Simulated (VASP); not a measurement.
# RbMnSe2 (I-4m2) in VASP: single point with PBEsol+U

Aim: the single point of RbMnSe2 with PBEsol+U.

Program: VASP 6.6.1. These are calculated values, not measurements. Logs are shortened: lines on timing, memory, paths and dates and some standing lists are left out, and cuts for length are marked.

**1. The cell of the first run**

Symmetry: I-4m2, No. 119, tetragonal system. Conventional cell: a = 4.044 Å, b = 4.044 Å, c = 14.134 Å, α = 90.00°, β = 90.00°, γ = 90.00°. Mn (site symmetry -4m2) has 4 Se at 2.45 Å within 3.2 Å. Within 4.7 Å of Rb (site symmetry -4m2) lie 8 Se at 3.58 Å and 4 Rb at 4.04 Å and 4 Mn at 4.07 Å. Within 3.2 Å of Se (site symmetry 2mm) lie 2 Mn at 2.45 Å.

**2. Single point, PBEsol+U, collinear spin, ferromagnetic start**

The input, INCAR:

```
SYSTEM = RbMnSe2
PREC = Accurate ; ENCUT = 520
EDIFF = 1E-6 ; ISMEAR = 0
SIGMA = 0.05 ; LREAL = .False.
LASPH = .True. ; NELM = 150
ALGO = Normal ; ISIF = 2
LWAVE = .False. ; LCHARG = .False.
ISPIN = 2 ; MAGMOM = 4 0 0 0
LORBIT = 11 ; LMAXMIX = 4
LDAU = .True. ; LDAUTYPE = 2
LDAUL = 2 -1 -1 ; LDAUU = 6 0 0
LDAUJ = 0 0 0 ; LDAUPRINT = 1
GGA = PS ; NBANDS = 29
```

The input, KPOINTS:

```
Automatic mesh
0
Gamma
  7 7 7
  0 0 0
```

The input, POSCAR:

```
RbMnSe2
1.0
   -2.0217890600      2.0217890600      7.0670762200
    2.0217890600     -2.0217890600      7.0670762200
    2.0217890600      2.0217890600     -7.0670762200
Mn Rb Se
1 1 2
Direct
    0.2500000000      0.7500000000      0.5000000000
    0.0000000000      0.0000000000      0.0000000000
    0.6525790000      0.6525790000      0.0000000000
    0.3474210000      0.3474210000      0.0000000000
```

Potentials or basis: VASP PAW PBE potentials, release 64 (Mn_pv, Rb_sv, Se).

Launch:

```
$ cat potpaw_PBE.64/Mn_pv/POTCAR potpaw_PBE.64/Rb_sv/POTCAR potpaw_PBE.64/Se/POTCAR > POTCAR
$ mpirun -np 1 vasp_std > vasp.out
```

OUTCAR:

```text
SYSTEM = RbMnSe2
   PREC = Accurate
   ENCUT = 520
   EDIFF = 1E-6
   ISMEAR = 0
   LREAL = .False.
   LASPH = .True.
   NELM = 150
   ISIF = 2
   ISPIN = 2
   LORBIT = 11
   GGA = PS

 ion  position               nearest neighbor table
   1  0.250  0.750  0.500-   4 2.45   3 2.45   4 2.45   3 2.45   2 4.07   2 4.07   2 4.07   2 4.07

   2  0.000  0.000  0.000-   3 3.58   4 3.58   3 3.58   4 3.58   3 3.58   4 3.58   4 3.58   3 3.58
                             1 4.07   1 4.07   1 4.07   1 4.07
   3  0.653  0.653  0.000-   1 2.45   1 2.45   2 3.58   2 3.58   2 3.58   2 3.58
   4  0.347  0.347  0.000-   1 2.45   1 2.45   2 3.58   2 3.58   2 3.58   2 3.58

  LATTYP: Found a body centered tetragonal cell.
 ALAT       =     4.0435781200
 C/A-ratio  =     3.4954567516

  Lattice vectors:

 A1 = (  -2.0217890600,   2.0217890600,   7.0670762200)
 A2 = (   2.0217890600,  -2.0217890600,   7.0670762200)
 A3 = (   2.0217890600,   2.0217890600,  -7.0670762200)

Analysis of symmetry for initial positions (statically):
=====================================================================
 Subroutine PRICEL returns:
 Original cell was already a primitive cell.

 Routine SETGRP: Setting up the symmetry group for a
 body centered tetragonal supercell.

 Subroutine GETGRP returns: Found  8 space group operations
 (whereof  8 operations were pure point group operations)
 out of a pool of 16 trial point group operations.

The static configuration has the point symmetry D_2d.

Analysis of symmetry for dynamics (positions and initial velocities):
=====================================================================
 Subroutine PRICEL returns:
 Original cell was already a primitive cell.

 Routine SETGRP: Setting up the symmetry group for a
 body centered tetragonal supercell.

 Subroutine GETGRP returns: Found  8 space group operations
 (whereof  8 operations were pure point group operations)
 out of a pool of 16 trial point group operations.

The dynamic configuration has the point symmetry D_2d.

Analysis of structural, dynamic, and magnetic symmetry:
=====================================================================
 Subroutine PRICEL returns:
 Original cell was already a primitive cell.

 Routine SETGRP: Setting up the symmetry group for a
 body centered tetragonal supercell.

 Subroutine GETGRP returns: Found  8 space group operations
 (whereof  8 operations were pure point group operations)
 out of a pool of 16 trial point group operations.

The overall configuration has the point symmetry D_2d.

 Subroutine INISYM returns: Found  8 space group operations
 (whereof  8 operations are pure point group operations),
 and found     1 'primitive' translations

----------------------------------------------------------------------------------------

                                     Primitive cell

  volume of cell :     115.5504

  direct lattice vectors                    reciprocal lattice vectors
    -2.021789060  2.021789060  7.067076220     0.000000000  0.247305720  0.070750617
     2.021789060 -2.021789060  7.067076220     0.247305720  0.000000000  0.070750617
     2.021789060  2.021789060 -7.067076220     0.247305720  0.247305720  0.000000000

  length of vectors
     7.623570575  7.623570575  7.623570575     0.257227077  0.257227077  0.349743104

  position of ions in fractional coordinates (direct lattice)
     0.250000000  0.750000000  0.500000000
     0.000000000  0.000000000  0.000000000
     0.652579000  0.652579000  0.000000000
     0.347421000  0.347421000  0.000000000

  ion indices of the primitive-cell ions
   primitive index   ion index
                 1           1
                 2           2
                 3           3
[... 82 lines left out ...]
   TEBEG  =    0.0;   TEEND  =   0.0 temperature during run
   PSTRESS=    0.0 pullay stress
   NELECT =      34.0000    total number of electrons
   NUPDOWN=      -1.0000    fix difference up-down
   EMIN   =  10.00;   EMAX   =-10.00  energy-range for DOS
   EFERMI =   0.00;   METHOD = LEGACY
   ISMEAR =     0;   SIGMA  =   0.05  broadening in eV -4-tet -1-fermi 0-gaus
   EFERMI_NEDOS =   21; number of points for ismear=-14 and -15
   IALGO  =     38    algorithm
   IMIX   =      4    mixing-type and parameters
     AMIX     =   0.40;   BMIX     =  1.00
     AMIX_MAG =   1.60;   BMIX_MAG =  1.00
  volume/ion in A,a.u.               =      28.89       194.94
  Fermi-wavevector in a.u.,A,eV,Ry     =   1.088873  2.057672 16.131678  1.185645
  Thomas-Fermi vector in A             =   2.225064
   LORBIT       =     11    0 simple, 1 ext, 2 COOP (PROOUT), +10 PAW based schemes
 LDA+U is selected, type is set to LDAUTYPE =  2
   angular momentum for each species LDAUL =     2   -1   -1
   U (eV)           for each species LDAUU =   6.0  0.0  0.0
   J (eV)           for each species LDAUJ =   0.0  0.0  0.0
   GGA     = PS    functional components
   LHFCALC =     F    Hartree Fock is set to
   AEXX    =    0.0000 exact exchange contribution
   IVDW    =     0    specifies the selected vdW correction
   LEPSILON=     F    determine dielectric tensor
   LRPA    =     F    only Hartree local field effects (RPA)
 spin polarized calculation
 Gauss-broadening in eV      SIGMA  =   0.05
  energy-cutoff  :      520.00
  volume of cell :      115.55
 maximum number of plane-waves:      3139
 NGX is ok and might be reduce to    60
   NGX = 29   NGY = 29   NGZ = 29

atom =   1  type =  1  l = 2

 onsite density matrix

spin component  1

  0.9305 -0.0000 -0.0000 -0.0000 -0.0000
 -0.0000  0.9229  0.0000  0.0000 -0.0000
 -0.0000  0.0000  0.9371  0.0000  0.0000
 -0.0000  0.0000  0.0000  0.9229  0.0000
 -0.0000 -0.0000  0.0000  0.0000  0.9238

spin component  2

  0.0300 -0.0000 -0.0000 -0.0000  0.0000
 -0.0000  0.0652 -0.0000  0.0000  0.0000
 -0.0000 -0.0000  0.0223 -0.0000 -0.0000
 -0.0000  0.0000 -0.0000  0.0652 -0.0000
  0.0000  0.0000 -0.0000 -0.0000  0.0735

 occupancies and eigenvectors

  o =  0.0223  v =  0.0000  0.0000  0.0000  0.0000  0.0000  0.0000 -0.0000  1.0000  0.0000  0.0000      0.0000  0.0000  0.0000  0.0000  0.0000  0.0000  0.0000  0.0000  0.0000  0.0000
  o =  0.0300  v =  0.0000  0.0000  0.0000  0.0000  0.0000  1.0000  0.0000  0.0000  0.0000  0.0000      0.0000  0.0000  0.0000  0.0000  0.0000  0.0000  0.0000  0.0000  0.0000  0.0000
  o =  0.0652  v =  0.0000  0.0000  0.0000  0.0000  0.0000  0.0000 -0.9992 -0.0000 -0.0392 -0.0000      0.0000  0.0000  0.0000  0.0000  0.0000  0.0000  0.0000  0.0000  0.0000  0.0000
  o =  0.0652  v =  0.0000  0.0000  0.0000  0.0000  0.0000  0.0000  0.0392  0.0000 -0.9992 -0.0000      0.0000  0.0000  0.0000  0.0000  0.0000  0.0000  0.0000  0.0000  0.0000  0.0000
  o =  0.0735  v =  0.0000  0.0000  0.0000  0.0000  0.0000  0.0000  0.0000  0.0000  0.0000 -1.0000      0.0000  0.0000  0.0000  0.0000  0.0000  0.0000  0.0000  0.0000  0.0000  0.0000
  o =  0.9229  v =  0.0000 -0.0586  0.0000 -0.9983 -0.0000  0.0000  0.0000  0.0000  0.0000  0.0000      0.0000  0.0000  0.0000  0.0000  0.0000  0.0000  0.0000  0.0000  0.0000  0.0000
  o =  0.9229  v =  0.0000  0.9983  0.0000 -0.0586  0.0000  0.0000  0.0000  0.0000  0.0000  0.0000      0.0000  0.0000  0.0000  0.0000  0.0000  0.0000  0.0000  0.0000  0.0000  0.0000
  o =  0.9238  v =  0.0000  0.0000  0.0000  0.0000 -1.0000  0.0000  0.0000  0.0000  0.0000  0.0000      0.0000  0.0000  0.0000  0.0000  0.0000  0.0000  0.0000  0.0000  0.0000  0.0000
  o =  0.9305  v =  1.0000  0.0000  0.0000  0.0000  0.0000  0.0000  0.0000  0.0000  0.0000  0.0000      0.0000  0.0000  0.0000  0.0000  0.0000  0.0000  0.0000  0.0000  0.0000  0.0000
  o =  0.9371  v =  0.0000  0.0000 -1.0000 -0.0000 -0.0000  0.0000  0.0000  0.0000  0.0000  0.0000      0.0000  0.0000  0.0000  0.0000  0.0000  0.0000  0.0000  0.0000  0.0000  0.0000

 number of electron      34.0000006 magnetization       3.9999987

 Free energy of the ion-electron system (eV)
  ---------------------------------------------------
  ext. energy  EPLUGINS =         0.00000000
  ---------------------------------------------------
  free energy    TOTEN  =       -18.37064555 eV

  energy without entropy =      -18.36845416  energy(sigma->0) =      -18.36954986

 E-fermi :   1.5304     XC(G=0):  -8.8073

 val. band max:        1.5153478847   @ k =   0.2857   0.1429   0.0000
 cond. band min:       1.5456768551   @ k =  -0.2857   0.1429  -0.0000
 fundamental gap:      0.0303289705
 Fermi energy:         1.5304202491

 spin component 1

 k-point     1 :       0.0000    0.0000    0.0000
  band No.  band energies     occupation
      1     -48.4400      1.00000
      2     -48.3946      1.00000
      3     -48.3946      1.00000
      4     -24.6648      1.00000
      5     -10.6512      1.00000
      6     -10.2458      1.00000
[... 1529 lines left out ...]
     28      10.1970      0.00000
     29      10.7423      0.00000

 [... further k-points ...]

------------------------ aborting loop because EDIFF is reached ----------------------------------------

  FORCE on cell =-STRESS in cart. coord.  units (eV):
  Direction    XX          YY          ZZ          XY          YZ          ZX
  --------------------------------------------------------------------------------------
  -------------------------------------------------------------------------------------
  Total        1.3572278      1.3572278      1.6475310      0.0000000      0.0000000      0.0000000
  in kB       18.8187984     18.8187984     22.8440308      0.0000000      0.0000000      0.0000000
  external PRESSURE =      20.1605425 kB  Pullay stress =       0.0000000 kB

 VOLUME and BASIS-vectors are now :
 -----------------------------------------------------------------------------
  energy-cutoff  :      520.00
  volume of cell :      115.55
      direct lattice vectors                 reciprocal lattice vectors
    -2.021789060  2.021789060  7.067076220     0.000000000  0.247305720  0.070750617
     2.021789060 -2.021789060  7.067076220     0.247305720  0.000000000  0.070750617
     2.021789060  2.021789060 -7.067076220     0.247305720  0.247305720  0.000000000

 POSITION                                       TOTAL-FORCE (eV/Angst)
 -----------------------------------------------------------------------------------
      2.02179     -0.00000      3.53354        -0.000000     -0.000000      0.000000
      0.00000      0.00000      0.00000        -0.000000     -0.000000      0.000000
      0.00000      0.00000      9.22365        -0.000000     -0.000000     -0.845209
      0.00000      0.00000      4.91050         0.000000      0.000000      0.845209
 -----------------------------------------------------------------------------------
    total drift:                                0.000000     -0.000000      0.000000

  FREE ENERGIE OF THE ION-ELECTRON SYSTEM (eV)
  ---------------------------------------------------
  free  energy   TOTEN  =       -18.3706455457 eV

  energy  without entropy=      -18.3684541649  energy(sigma->0) =      -18.36954986

 total charge

# of ion       s       p       d       tot
------------------------------------------
    1        0.302   6.262   4.874  11.438
    2        1.941   5.343   0.028   7.312
    3        1.453   2.391   0.016   3.859
    4        1.453   2.391   0.016   3.859
--------------------------------------------------
tot          5.149  16.386   4.934  26.468

 magnetization (x)

# of ion       s       p       d       tot
------------------------------------------
    1        0.045   0.059   4.371   4.475
    2        0.002  -0.002   0.001   0.001
    3       -0.004  -0.259   0.008  -0.255
    4       -0.004  -0.259   0.008  -0.255
--------------------------------------------------
tot          0.040  -0.461   4.388   3.966
```

Wall time 24 min (1 thread of Oxide Virtual Turin-like, shared host); peak memory 0.71 GiB.

What came out:

```yaml
Free_energy: -18.3706 eV
Pressure: 2.0 GPa
Largest_force: 0.845 eV/Å
Band_gap_on_the_k_mesh: zero (filled and empty bands overlap)
Net_moment: 4.00 μB per cell
Site_moments: Mn +4.47; Rb +0.00; Se -0.26 μB
Valence_electrons_inside_the_program's_atomic_spheres: Mn 11.44; Rb 7.31; Se 3.86
```

Forces on the atoms (eV/Å):
```
Mn   0.000  0.000  0.000
Rb   0.000  0.000  0.000
Se   0.000  0.000 -0.845
Se   0.000  0.000  0.845
```

Stress tensor (GPa, compression positive):
```
1.88 0.00 0.00
0.00 1.88 0.00
0.00 0.00 2.28
```

Eigenvalues of the final occupation matrices:
| site | spin | trace | eigenvalues |
| --- | --- | --- | --- |
| site 1 d | 1 | 4.64 | 0.92 0.92 0.92 0.93 0.94 |
| site 1 d | 2 | 0.26 | 0.02 0.03 0.07 0.07 0.07 |

Caveat: the PAW data sets were made with another functional, which shifts forces and pressure a little; a cell with one magnetic atom can't hold antiferromagnetic order, which such compounds often take. The state reached can hang on the start; a lower one may exist.
